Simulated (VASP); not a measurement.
# YF3 (Pnma) in VASP: single point with PBEsol

Aim: the single point of YF3 with PBEsol.

Program: VASP 6.6.1. These are calculated values, not measurements. Logs are shortened: lines on timing, memory, paths and dates and some standing lists are left out, and cuts for length are marked.

### 1 The cell of the first run

The structure is orthorhombic, space group Pnma (No. 62). Conventional cell: a = 6.325 Å, b = 6.840 Å, c = 4.375 Å, α = 90.00°, β = 90.00°, γ = 90.00°. Y (site symmetry m) has 9 F at 2.28 to 2.51 Å within 3.0 Å. Within 3.0 Å of F (site symmetry m) lie 3 Y at 2.28 to 2.51 Å and 10 F at 2.57 to 2.91 Å. F (site symmetry 1) has 3 Y at 2.28 to 2.30 Å and 9 F at 2.50 to 2.91 Å within 3.0 Å.

### 2 Single point, PBEsol

INCAR

```
SYSTEM = YF3
PREC = Accurate
ENCUT = 520
EDIFF = 1E-6
ISMEAR = 0
SIGMA = 0.02
LREAL = Auto
LASPH = .True.
NELM = 100
ALGO = Normal
ISIF = 2
LWAVE = .False.
LCHARG = .False.
GGA = PS
NBANDS = 78
```

KPOINTS

```
regular mesh
0
Gamma
  4 4 6
  0 0 0
```

POSCAR

```
YF3
1.0
    6.3249574716      0.0000000000      0.0000000000
    0.0000000000      6.8403406689      0.0000000000
    0.0000000000      0.0000000000      4.3747480467
Y F
4 12
Direct
    0.3690165847      0.2500000000      0.0609271838
    0.1309834153      0.7500000000      0.5609271838
    0.8690165847      0.2500000000      0.4390728162
    0.6309834153      0.7500000000      0.9390728162
    0.5232721001      0.2500000000      0.5900638118
    0.9767278999      0.7500000000      0.0900638118
    0.0232721001      0.2500000000      0.9099361882
    0.4767278999      0.7500000000      0.4099361882
    0.1650486831      0.0631240044      0.3774088048
    0.3349513169      0.9368759956      0.8774088048
    0.6650486831      0.4368759956      0.1225911952
    0.8349513169      0.5631240044      0.6225911952
    0.8349513169      0.9368759956      0.6225911952
    0.6650486831      0.0631240044      0.1225911952
    0.3349513169      0.5631240044      0.8774088048
    0.1650486831      0.4368759956      0.3774088048
```

Potentials or basis: VASP PAW PBE potentials, release 64 (Y_sv, F).

Launch:

```
$ cat potpaw_PBE.64/Y_sv/POTCAR potpaw_PBE.64/F/POTCAR > POTCAR
$ mpirun -np 1 vasp_std > vasp.out
```

OUTCAR:

```text
SYSTEM = YF3
   PREC = Accurate
   ENCUT = 520
   EDIFF = 1E-6
   ISMEAR = 0
   LREAL = Auto
   LASPH = .True.
   NELM = 100
   ISIF = 2
   GGA = PS

 ion  position               nearest neighbor table
   1  0.369  0.250  0.061-   5 2.28  11 2.28  14 2.28   9 2.28  16 2.28   7 2.28  15 2.30  10 2.30
                             5 2.51   3 3.57   3 3.57   4 3.84   4 3.84   3 4.17   3 4.17   2 4.33
   2  0.131  0.750  0.561-   6 2.28  12 2.28  13 2.28  10 2.28  15 2.28   8 2.28   9 2.30  16 2.30
                             6 2.51   4 3.57   4 3.57   3 3.84   3 3.84   4 4.17   4 4.17   1 4.33
   3  0.869  0.250  0.439-   7 2.28   9 2.28  16 2.28  14 2.28  11 2.28   5 2.28  12 2.30  13 2.30
                             7 2.51   1 3.57   1 3.57   2 3.84   2 3.84   1 4.17   1 4.17   4 4.33
   4  0.631  0.750  0.939-   8 2.28  10 2.28  15 2.28  13 2.28  12 2.28   6 2.28  14 2.30  11 2.30
                             8 2.51   2 3.57   2 3.57   1 3.84   1 3.84   2 4.17   2 4.17   3 4.33
   5  0.523  0.250  0.590-   1 2.28   3 2.28   1 2.51
   6  0.977  0.750  0.090-   2 2.28   4 2.28   2 2.51
   7  0.023  0.250  0.910-   3 2.28   1 2.28   3 2.51
   8  0.477  0.750  0.410-   4 2.28   2 2.28   4 2.51
   9  0.165  0.063  0.377-   3 2.28   1 2.28   2 2.30
  10  0.335  0.937  0.877-   4 2.28   2 2.28   1 2.30
  11  0.665  0.437  0.123-   1 2.28   3 2.28   4 2.30
  12  0.835  0.563  0.623-   2 2.28   4 2.28   3 2.30
  13  0.835  0.937  0.623-   2 2.28   4 2.28   3 2.30
  14  0.665  0.063  0.123-   1 2.28   3 2.28   4 2.30
  15  0.335  0.563  0.877-   4 2.28   2 2.28   1 2.30
  16  0.165  0.437  0.377-   3 2.28   1 2.28   2 2.30

  LATTYP: Found a simple orthorhombic cell.
 ALAT       =     4.3747480467
 B/A-ratio  =     1.4457878269
 C/A-ratio  =     1.5635964851

  Lattice vectors:

 A1 = (   0.0000000000,   0.0000000000,   4.3747480467)
 A2 = (   6.3249574716,   0.0000000000,   0.0000000000)
 A3 = (   0.0000000000,   6.8403406689,   0.0000000000)

Analysis of symmetry for initial positions (statically):
=====================================================================
 Subroutine PRICEL returns:
 Original cell was already a primitive cell.

 Routine SETGRP: Setting up the symmetry group for a
 simple orthorhombic supercell.

 Subroutine GETGRP returns: Found  8 space group operations
 (whereof  2 operations were pure point group operations)
 out of a pool of  8 trial point group operations.

The static configuration has the point symmetry S_2 .
 The point group associated with its full space group is D_2h.

Analysis of symmetry for dynamics (positions and initial velocities):
=====================================================================
 Subroutine PRICEL returns:
 Original cell was already a primitive cell.

 Routine SETGRP: Setting up the symmetry group for a
 simple orthorhombic supercell.

 Subroutine GETGRP returns: Found  8 space group operations
 (whereof  2 operations were pure point group operations)
 out of a pool of  8 trial point group operations.

The dynamic configuration has the point symmetry S_2 .
 The point group associated with its full space group is D_2h.

 Subroutine INISYM returns: Found  8 space group operations
 (whereof  2 operations are pure point group operations),
 and found     1 'primitive' translations

----------------------------------------------------------------------------------------

                                     Primitive cell

  volume of cell :     189.2729

  direct lattice vectors                    reciprocal lattice vectors
     6.324957472  0.000000000  0.000000000     0.158103830  0.000000000  0.000000000
     0.000000000  6.840340669  0.000000000     0.000000000  0.146191549  0.000000000
     0.000000000  0.000000000  4.374748047     0.000000000  0.000000000  0.228584593

  length of vectors
     6.324957472  6.840340669  4.374748047     0.158103830  0.146191549  0.228584593

  position of ions in fractional coordinates (direct lattice)
     0.369016585  0.250000000  0.060927184
     0.130983415  0.750000000  0.560927184
     0.869016585  0.250000000  0.439072816
     0.630983415  0.750000000  0.939072816
     0.523272100  0.250000000  0.590063812
     0.976727900  0.750000000  0.090063812
[... 8 lines left out ...]
     0.334951317  0.563124004  0.877408805
     0.165048683  0.436875996  0.377408805

  ion indices of the primitive-cell ions
   primitive index   ion index
                 1           1
                 2           2
                 3           3
                 4           4
                 5           5
                 6           6
[... 8 lines left out ...]
                15          15
                16          16

----------------------------------------------------------------------------------------

 KPOINTS: regular mesh

Automatic generation of k-mesh.
 Grid dimensions read from file:
 generate k-points for:    4    4    6

 Generating k-lattice:

  Cartesian coordinates                     Fractional coordinates (reciprocal lattice)
     0.039525957  0.000000000  0.000000000     0.250000000  0.000000000  0.000000000
     0.000000000  0.036547887  0.000000000     0.000000000  0.250000000  0.000000000
     0.000000000  0.000000000  0.038097432     0.000000000  0.000000000  0.166666667

  Length of vectors
     0.039525957  0.036547887  0.038097432

  Shift w.r.t. Gamma in fractional coordinates (k-lattice)
     0.000000000  0.000000000  0.000000000

 Subroutine IBZKPT returns following result:
 ===========================================

 Found     36 irreducible k-points:

 Following reciprocal coordinates:
            Coordinates               Weight
  0.000000  0.000000  0.000000      1.000000
  0.250000  0.000000  0.000000      2.000000
  0.500000  0.000000  0.000000      1.000000
  0.000000  0.250000  0.000000      2.000000
  0.250000  0.250000  0.000000      4.000000
  0.500000  0.250000  0.000000      2.000000
[... 16 lines left out ...]
  0.250000  0.250000  0.333333      8.000000
  0.500000  0.250000  0.333333      4.000000
 [... further k-points ...]
   k-points           NKPTS =     36   k-points in BZ     NKDIM =     36   number of bands    NBANDS=     78
   number of dos      NEDOS =    301   number of ions     NIONS =     16
   total plane-waves  NPLWV =  93312
   dimension x,y,z NGX =    48 NGY =   54 NGZ =   36
   dimension x,y,z NGXF=    96 NGYF=  108 NGZF=   72
   ions per type =               4  12
   NGX,Y,Z   is equivalent  to a cutoff of  12.62, 13.12, 13.68 a.u.
   NGXF,Y,Z  is equivalent  to a cutoff of  25.23, 26.25, 27.36 a.u.
 SYSTEM =  YF3
   PREC   = accura    normal or accurate (medium, high low for compatibility)
   ISTART =      0    job   : 0-new  1-cont  2-samecut
   ICHARG =      2    charge: 1-file 2-atom 10-const
   ISPIN  =      1    spin polarized calculation?
   LNONCOLLINEAR =      F non collinear calculations
   LSORBIT =      F    spin-orbit coupling
   LASPH  =      T    aspherical Exc in radial PAW
   ENCUT  =  520.0 eV  38.22 Ry    6.18 a.u.  11.76 12.72  8.13*2*pi/ulx,y,z
   NELM   =    100;   NELMIN=  2; NELMDL= -5     # of ELM steps
   EDIFF  = 0.1E-05   stopping-criterion for ELM
   LREAL  =      T    real-space projection
   EDIFFG = 0.1E-04   stopping-criterion for IOM
   NSW    =      0    number of steps for IOM
   IBRION =     -1    ionic relax: 0-MD 1-quasi-New 2-CG
   NFREE  =      0    steps in history (QN), initial steepest desc. (CG)
   ISIF   =      2    stress and relaxation
   ISYM   =      2    0-nonsym 1-usesym 2-fastsym
   POTIM  = 0.5000    time-step for ionic-motion
   TEBEG  =    0.0;   TEEND  =   0.0 temperature during run
   PSTRESS=    0.0 pullay stress
   NELECT =     128.0000    total number of electrons
   NUPDOWN=      -1.0000    fix difference up-down
   EMIN   =  10.00;   EMAX   =-10.00  energy-range for DOS
   EFERMI =   0.00;   METHOD = LEGACY
   ISMEAR =     0;   SIGMA  =   0.02  broadening in eV -4-tet -1-fermi 0-gaus
   EFERMI_NEDOS =   21; number of points for ismear=-14 and -15
   IALGO  =     38    algorithm
   IMIX   =      4    mixing-type and parameters
     AMIX     =   0.40;   BMIX     =  1.00
     AMIX_MAG =   1.60;   BMIX_MAG =  1.00
  volume/ion in A,a.u.               =      11.83        79.83
  Fermi-wavevector in a.u.,A,eV,Ry     =   1.436973  2.715486 28.094564  2.064892
  Thomas-Fermi vector in A             =   2.556102
   LORBIT       =      0    0 simple, 1 ext, 2 COOP (PROOUT), +10 PAW based schemes
   GGA     = PS    functional components
   LHFCALC =     F    Hartree Fock is set to
   AEXX    =    0.0000 exact exchange contribution
   IVDW    =     0    specifies the selected vdW correction
   LEPSILON=     F    determine dielectric tensor
   LRPA    =     F    only Hartree local field effects (RPA)
 non-spin polarized calculation
 Gauss-broadening in eV      SIGMA  =   0.02
  energy-cutoff  :      520.00
  volume of cell :      189.27
 maximum number of plane-waves:      5136
 NGX is ok and might be reduce to    48
   NGX = 23   NGY = 25   NGZ = 17

 number of electron     128.0000011 magnetization

 Free energy of the ion-electron system (eV)
  ---------------------------------------------------
  ext. energy  EPLUGINS =         0.00000000
  ---------------------------------------------------
  free energy    TOTEN  =      -117.34452907 eV

  energy without entropy =     -117.34452907  energy(sigma->0) =     -117.34452907

 E-fermi :  -0.2091     XC(G=0): -10.9199

 val. band max:       -0.3897118087   @ k =   0.0000   0.0000   0.5000
 cond. band min:       7.4731356779   @ k =   0.0000   0.0000   0.5000
 fundamental gap:      7.8628474866
 Fermi energy:        -0.2091050166

 k-point     1 :       0.0000    0.0000    0.0000
  band No.  band energies     occupation
      1     -38.9715      2.00000
      2     -38.9405      2.00000
      3     -38.9138      2.00000
      4     -38.9052      2.00000
      5     -21.9053      2.00000
      6     -21.7489      2.00000
[... 68 lines left out ...]
     75       8.7239      0.00000
     76       8.9927      0.00000

 k-point     2 :       0.2500    0.0000    0.0000
  band No.  band energies     occupation
      1     -38.9636      2.00000
      2     -38.9348      2.00000
      3     -38.9235      2.00000
      4     -38.9092      2.00000
      5     -21.8236      2.00000
      6     -21.6966      2.00000
[... 68 lines left out ...]
     75       8.8868      0.00000
     76       8.8950      0.00000

 k-point     3 :       0.5000    0.0000    0.0000
  band No.  band energies     occupation
      1     -38.9442      2.00000
      2     -38.9442      2.00000
      3     -38.9215      2.00000
      4     -38.9215      2.00000
      5     -21.5891      2.00000
      6     -21.5891      2.00000
[... 1648 lines left out ...]
     75       8.9253      0.00000
     76       9.1617      0.00000

 k-point    24 :       0.5000    0.2500    0.3333
  band No.  band energies     occupation
      1     -38.9374      2.00000
      2     -38.9374      2.00000
      3     -38.9230      2.00000
      4     -38.9230      2.00000
      5     -21.6750      2.00000
      6     -21.6750      2.00000
[... 68 lines left out ...]
     75       8.9857      0.00000
     76       8.9857      0.00000

 [... further k-points ...]

 [bands above 76 left out]

------------------------ aborting loop because EDIFF is reached ----------------------------------------

  FORCE on cell =-STRESS in cart. coord.  units (eV):
  Direction    XX          YY          ZZ          XY          YZ          ZX
  --------------------------------------------------------------------------------------
  -------------------------------------------------------------------------------------
  Total       -0.1307562     -0.3081202     -0.3452195      0.0000000      0.0000000     -0.0000000
  in kB       -1.1068394     -2.6082085     -2.9222507      0.0000000      0.0000000     -0.0000000
  external PRESSURE =      -2.2124328 kB  Pullay stress =       0.0000000 kB

 VOLUME and BASIS-vectors are now :
 -----------------------------------------------------------------------------
  energy-cutoff  :      520.00
  volume of cell :      189.27
      direct lattice vectors                 reciprocal lattice vectors
     6.324957472  0.000000000  0.000000000     0.158103830  0.000000000  0.000000000
     0.000000000  6.840340669  0.000000000     0.000000000  0.146191549  0.000000000
     0.000000000  0.000000000  4.374748047     0.000000000  0.000000000  0.228584593

 POSITION                                       TOTAL-FORCE (eV/Angst)
 -----------------------------------------------------------------------------------
      2.33401      1.71009      0.26654        -0.003691      0.000000     -0.002050
      0.82846      5.13026      2.45392         0.003691     -0.000000     -0.002050
      5.49649      1.71009      1.92083        -0.003691     -0.000000      0.002050
      3.99094      5.13026      4.10821         0.003691     -0.000000      0.002050
      3.30967      1.71009      2.58138        -0.003192     -0.000000     -0.001023
      6.17776      5.13026      0.39401         0.003192      0.000000     -0.001023
[... 8 lines left out ...]
      2.11855      3.85196      3.83844        -0.003411     -0.002816      0.001273
      1.04393      2.98838      1.65107         0.003411      0.002816      0.001273
 -----------------------------------------------------------------------------------
    total drift:                               -0.000000      0.000000      0.000000

  FREE ENERGIE OF THE ION-ELECTRON SYSTEM (eV)
  ---------------------------------------------------
  free  energy   TOTEN  =      -117.3445290686 eV

  energy  without entropy=     -117.3445290686  energy(sigma->0) =     -117.34452907
```

Run time: 31 min. Hardware: 1 thread of AMD EPYC 9R45, shared host; peak memory 0.47 GiB.

Results:

* Free energy: -117.3445 eV
* Pressure: -0.2 GPa
* Largest force: 0.005 eV/Å
* Band gap on the k mesh: 7.86 eV, direct

Forces on the atoms (eV/Å):
```
Y   -0.004  0.000 -0.002
Y    0.004  0.000 -0.002
Y   -0.004  0.000  0.002
Y    0.004  0.000  0.002
F   -0.003  0.000 -0.001
F    0.003  0.000 -0.001
F   -0.003  0.000  0.001
F    0.003  0.000  0.001
F    0.003 -0.003  0.001
F   -0.003  0.003  0.001
F    0.003  0.003 -0.001
F   -0.003 -0.003 -0.001
F   -0.003  0.003 -0.001
F    0.003 -0.003 -0.001
F   -0.003 -0.003  0.001
F    0.003  0.003  0.001
```

Levels at points of the mesh, in eV from the valence-band top:
| k point | band 60 | band 61 | band 62 | band 63 | band 64 | band 65 | band 66 | band 67 | band 68 | band 69 |
| --- | --- | --- | --- | --- | --- | --- | --- | --- | --- | --- |
| (0.00, 0.00, 0.00) | -0.31 | -0.16 | -0.11 | -0.09 | -0.05 | 7.86 | 8.23 | 8.24 | 8.38 | 8.55 |
| (0.50, 0.00, 0.00) | -0.33 | -0.15 | -0.15 | -0.14 | -0.14 | 8.12 | 8.12 | 8.45 | 8.45 | 8.56 |
| (0.00, 0.50, 0.00) | -0.38 | -0.23 | -0.23 | -0.16 | -0.16 | 8.09 | 8.09 | 8.31 | 8.31 | 8.41 |
| (0.50, 0.50, 0.00) | -0.42 | -0.16 | -0.16 | -0.16 | -0.16 | 8.31 | 8.31 | 8.31 | 8.31 | 8.51 |
| (0.00, 0.00, 0.50) | -0.46 | -0.41 | -0.41 | 0.00 | 0.00 | 7.86 | 7.86 | 8.29 | 8.29 | 8.41 |
| (0.50, 0.00, 0.50) | -0.61 | -0.44 | -0.44 | -0.04 | -0.04 | 7.90 | 7.90 | 8.37 | 8.37 | 8.74 |
| (0.00, 0.50, 0.50) | -0.50 | -0.41 | -0.41 | -0.10 | -0.10 | 8.05 | 8.05 | 8.19 | 8.19 | 8.46 |
| (0.50, 0.50, 0.50) | -0.65 | -0.22 | -0.22 | -0.22 | -0.22 | 8.20 | 8.20 | 8.20 | 8.20 | 8.70 |

Caveat: the PAW data sets were made with another functional, which shifts forces and pressure a little.
